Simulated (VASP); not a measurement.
# K3RbI4O12 (a cell with a defect) in VASP: further runs, part 2 of 2

VASP 6.6.1. The steps go on from the part before.

**3. Electric field gradients, PBE (K vacancy, charge -1, host positions)**

INCAR reads:

```
SYSTEM = K3I4O12
  ALGO = Fast
  EDIFF = 1E-8
  ENCUT = 520
  GGA = PE
  ISIF = 2
  ISMEAR = -1
  LASPH = .TRUE.
  LCHARG = .FALSE.
  LEFG = .TRUE.
  LREAL = Auto
  LWAVE = .FALSE.
  NBANDS = 78
  NELECT = 128.0
  NELM = 100
  PREC = Accurate
  SIGMA = 0.01
```

KPOINTS reads:

```
k-points
0
G
  3 3 3
  0 0 0
```

POSCAR reads:

```
K3I4O12
1.0
   -6.3396000000     -3.6601697666      2.6414000000
    6.3396000000     -3.6601697666      2.6414000000
    0.0000000000      7.3203395332      2.6414000000
K I O
3 4 12
Direct
    0.5093000000      0.5093000000      0.0093000000
    0.5093000000      0.0093000000      0.5093000000
    0.0093000000      0.5093000000      0.5093000000
    0.5000000000      0.5000000000      0.5000000000
    0.0000000000      0.0000000000      0.5000000000
    0.0000000000      0.5000000000      0.0000000000
    0.5000000000      0.0000000000      0.0000000000
    0.3257000000      0.5442000000      0.3257000000
    0.8257000000      0.0442000000      0.3257000000
    0.8257000000      0.5442000000      0.8257000000
    0.3257000000      0.0442000000      0.8257000000
    0.3257000000      0.3257000000      0.5442000000
    0.8257000000      0.8257000000      0.5442000000
    0.8257000000      0.3257000000      0.0442000000
    0.3257000000      0.8257000000      0.0442000000
    0.5442000000      0.3257000000      0.3257000000
    0.0442000000      0.8257000000      0.3257000000
    0.0442000000      0.3257000000      0.8257000000
    0.5442000000      0.8257000000      0.8257000000
```

Potentials or basis: VASP PAW PBE potentials, release 64 (K_sv, I, O).

Command:

```console
> cat potpaw_PBE.64/K_sv/POTCAR potpaw_PBE.64/I/POTCAR potpaw_PBE.64/O/POTCAR > POTCAR
> mpirun -np 1 vasp_std > vasp.out
```

OUTCAR:

```text
SYSTEM = K3I4O12
   EDIFF = 1E-8
   ENCUT = 520
   GGA = PE
   ISIF = 2
   ISMEAR = -1
   LASPH = .TRUE.
   LREAL = Auto
   NELECT = 128.0
   NELM = 100
   PREC = Accurate

 ion  position               nearest neighbor table
   1  0.509  0.509  0.009-
   2  0.509  0.009  0.509-
   3  0.009  0.509  0.509-
   4  0.500  0.500  0.500-   8 1.79  16 1.79  12 1.79  10 2.76  19 2.76  13 2.76
   5  0.000  0.000  0.500-   9 1.79  17 1.79  13 1.79  11 2.76  18 2.76  12 2.76
   6  0.000  0.500  0.000-  18 1.79  10 1.79  14 1.79   8 2.76  17 2.76  15 2.76
   7  0.500  0.000  0.000-  11 1.79  19 1.79  15 1.79  16 2.76   9 2.76  14 2.76
   8  0.326  0.544  0.326-   4 1.79   6 2.76
   9  0.826  0.044  0.326-   5 1.79   7 2.76
  10  0.826  0.544  0.826-   6 1.79   4 2.76
  11  0.326  0.044  0.826-   7 1.79   5 2.76
  12  0.326  0.326  0.544-   4 1.79   5 2.76
  13  0.826  0.826  0.544-   5 1.79   4 2.76
  14  0.826  0.326  0.044-   6 1.79   7 2.76
  15  0.326  0.826  0.044-   7 1.79   6 2.76
  16  0.544  0.326  0.326-   4 1.79   7 2.76
  17  0.044  0.826  0.326-   5 1.79   6 2.76
  18  0.044  0.326  0.826-   6 1.79   5 2.76
  19  0.544  0.826  0.826-   7 1.79   4 2.76

  LATTYP: Found a trigonal (rhomboedric) cell.
[... 727 lines left out ...]
  free  energy   TOTEN  =       -81.6270954826 eV

  energy  without entropy=      -81.6270954826  energy(sigma->0) =      -81.62709548

 Electric field gradients (V/A^2)
---------------------------------------------------------------------
 ion       V_xx      V_yy      V_zz      V_xy      V_xz      V_yz
---------------------------------------------------------------------
   1      -0.213    -2.313     2.526    -0.000    -0.000     2.392
   2      -1.788    -0.738     2.526     0.909     2.071    -1.196
   3      -1.788    -0.738     2.526    -0.909    -2.071    -1.196
   4     252.682   252.682  -505.365    -0.000    -0.000     0.000
   5     251.939   261.462  -513.401     0.000    -0.000    12.860
   6     259.082   254.320  -513.401    -4.124    11.137    -6.430
[... 11 lines left out ...]
  18      47.999   -24.383   -23.616    65.851    65.417    38.280
  19      49.549   -21.305   -28.244    61.361    70.987    40.984
---------------------------------------------------------------------

 Electric field gradients after diagonalization (V/A^2)
 (convention: |V_zz| > |V_xx| > |V_yy|)
----------------------------------------------------------------------
 ion       V_xx      V_yy      V_zz     asymmetry (V_yy - V_xx)/ V_zz
----------------------------------------------------------------------
   1      -3.296    -0.213     3.509       0.879
   2      -3.296    -0.213     3.509       0.879
   3      -3.296    -0.213     3.509       0.879
   4     252.682   252.682  -505.365       0.000
   5     261.676   251.939  -513.614       0.019
   6     261.676   251.939  -513.614       0.019
[... 11 lines left out ...]
  18     -63.412   -62.067   125.479       0.011
  19     -71.251   -56.731   127.982       0.113
----------------------------------------------------------------------

           NMR quadrupolar parameters

 Cq : quadrupolar parameter    Cq=e*Q*V_zz/h
 eta: asymmetry parameters     (V_yy - V_xx)/ V_zz
 Q  : nuclear electric quadrupole moment in mb (millibarn)
----------------------------------------------------------------------
 ion       Cq(MHz)       eta       Q (mb)
----------------------------------------------------------------------
   1       0.008       0.879       1.000
   2       0.008       0.879       1.000
   3       0.008       0.879       1.000
   4      -1.222       0.000       1.000
   5      -1.242       0.019       1.000
   6      -1.242       0.019       1.000
[... 11 lines left out ...]
  18       0.303       0.011       1.000
  19       0.309       0.113       1.000
----------------------------------------------------------------------
```

OSZICAR:

```text
N       E                     dE             d eps       ncg     rms          rms(c)
DAV:   1     0.104779192669E+04    0.10478E+04   -0.63588E+04   944   0.150E+03
DAV:   2    -0.735949930305E+01   -0.10552E+04   -0.10276E+04  1188   0.369E+02
DAV:   3    -0.104008629923E+03   -0.96649E+02   -0.95755E+02  1208   0.113E+02
[... 46 lines left out ...]
RMM:  50    -0.816270954384E+02   -0.17360E-07   -0.21461E-07   765   0.134E-03    0.259E-03
RMM:  51    -0.816270954591E+02   -0.20707E-07   -0.12245E-07   933   0.130E-03    0.255E-03
RMM:  52    -0.816270954632E+02   -0.40691E-08   -0.12773E-07   912   0.126E-03    0.207E-03
RMM:  53    -0.816270954733E+02   -0.10112E-07   -0.97492E-08   781   0.119E-03    0.200E-03
RMM:  54    -0.816270954826E+02   -0.92859E-08   -0.80086E-08   839   0.112E-03
   1 F= -.81627095E+02 E0= -.81627095E+02  d E =-.123170E-13
```

stdout:

```text
POSCAR found type information on POSCAR K I O
 POSCAR found :  3 types and      19 ions
[... 90 lines left out ...]
 num prob  num prob  num prob  num prob  num prob  num prob  num prob  num prob  num prob  num prob  num prob  num prob  num prob  num prob WARNING in EDDRMM: call to ZHEGV failed, returncode =   8  4     58
 num prob  num prob  num prob  num prob  num prob  num prob  num prob  num prob  num prob  num prob  num prob  num prob  num prob  num prob  num prob  num prob  num prob  num prob  num prob  num prob  num prob  num prob  num prob  num prob  num prob  num prob  num prob  num prob  num prob  num prob  num prob  num prob  num prob  num prob  num prob  num prob  num prob  num prob  num prob  num prob  num prob  num prob  num prob WARNING in EDDRMM: call to ZHEGV failed, returncode
```

Run time: 9.7 min. Hardware: 1 thread of Intel Xeon 6975P-C (Granite Rapids), shared host; peak memory 0.53 GiB.

Results:

```yaml
Free_energy: -81.6271 eV
Largest_force: 2.658 eV/Å
Band_gap_on_the_k_mesh: 3.34 eV, direct
```

Forces on the atoms (eV/Å):
```
K    0.000 -0.012 -0.086
K   -0.011  0.006 -0.086
K    0.011  0.006 -0.086
I    0.000  0.000  2.658
I    0.000  0.092  2.486
I    0.079 -0.046  2.486
I   -0.079 -0.046  2.486
O    1.239 -0.715 -0.646
O    1.301 -0.387 -0.780
O    0.881 -0.509 -1.081
O    0.985 -0.933 -0.780
O    0.000  1.431 -0.646
O    0.000  1.017 -1.081
O    0.316  1.320 -0.780
O   -0.316  1.320 -0.780
O   -1.239 -0.715 -0.646
O   -1.301 -0.387 -0.780
O   -0.985 -0.933 -0.780
O   -0.881 -0.509 -1.081
```

Electric field gradients, principal values (V/Å²):
```csv
atom,Vxx,Vyy,Vzz
1 K,-0.213,-3.296,3.509
2 K,-0.213,-3.296,3.509
3 K,-0.213,-3.296,3.509
4 I,252.682,252.682,-505.365
5 I,251.939,261.676,-513.614
6 I,251.939,261.676,-513.614
7 I,251.939,261.676,-513.614
8 O,-53.762,-70.781,124.543
9 O,-62.067,-63.412,125.479
10 O,-56.731,-71.251,127.982
11 O,-62.067,-63.412,125.479
12 O,-53.762,-70.781,124.543
13 O,-56.731,-71.251,127.982
14 O,-62.067,-63.412,125.479
15 O,-62.067,-63.412,125.479
16 O,-53.762,-70.781,124.543
17 O,-62.067,-63.412,125.479
18 O,-62.067,-63.412,125.479
19 O,-56.731,-71.251,127.982
```

Caveat: the cell carries a net charge on a neutralising background, which shifts energy and pressure; the cell is charged against a uniform background, so pressure and absolute levels hang on convention; spin-orbit coupling is left out, which moves the levels of the heavy elements.
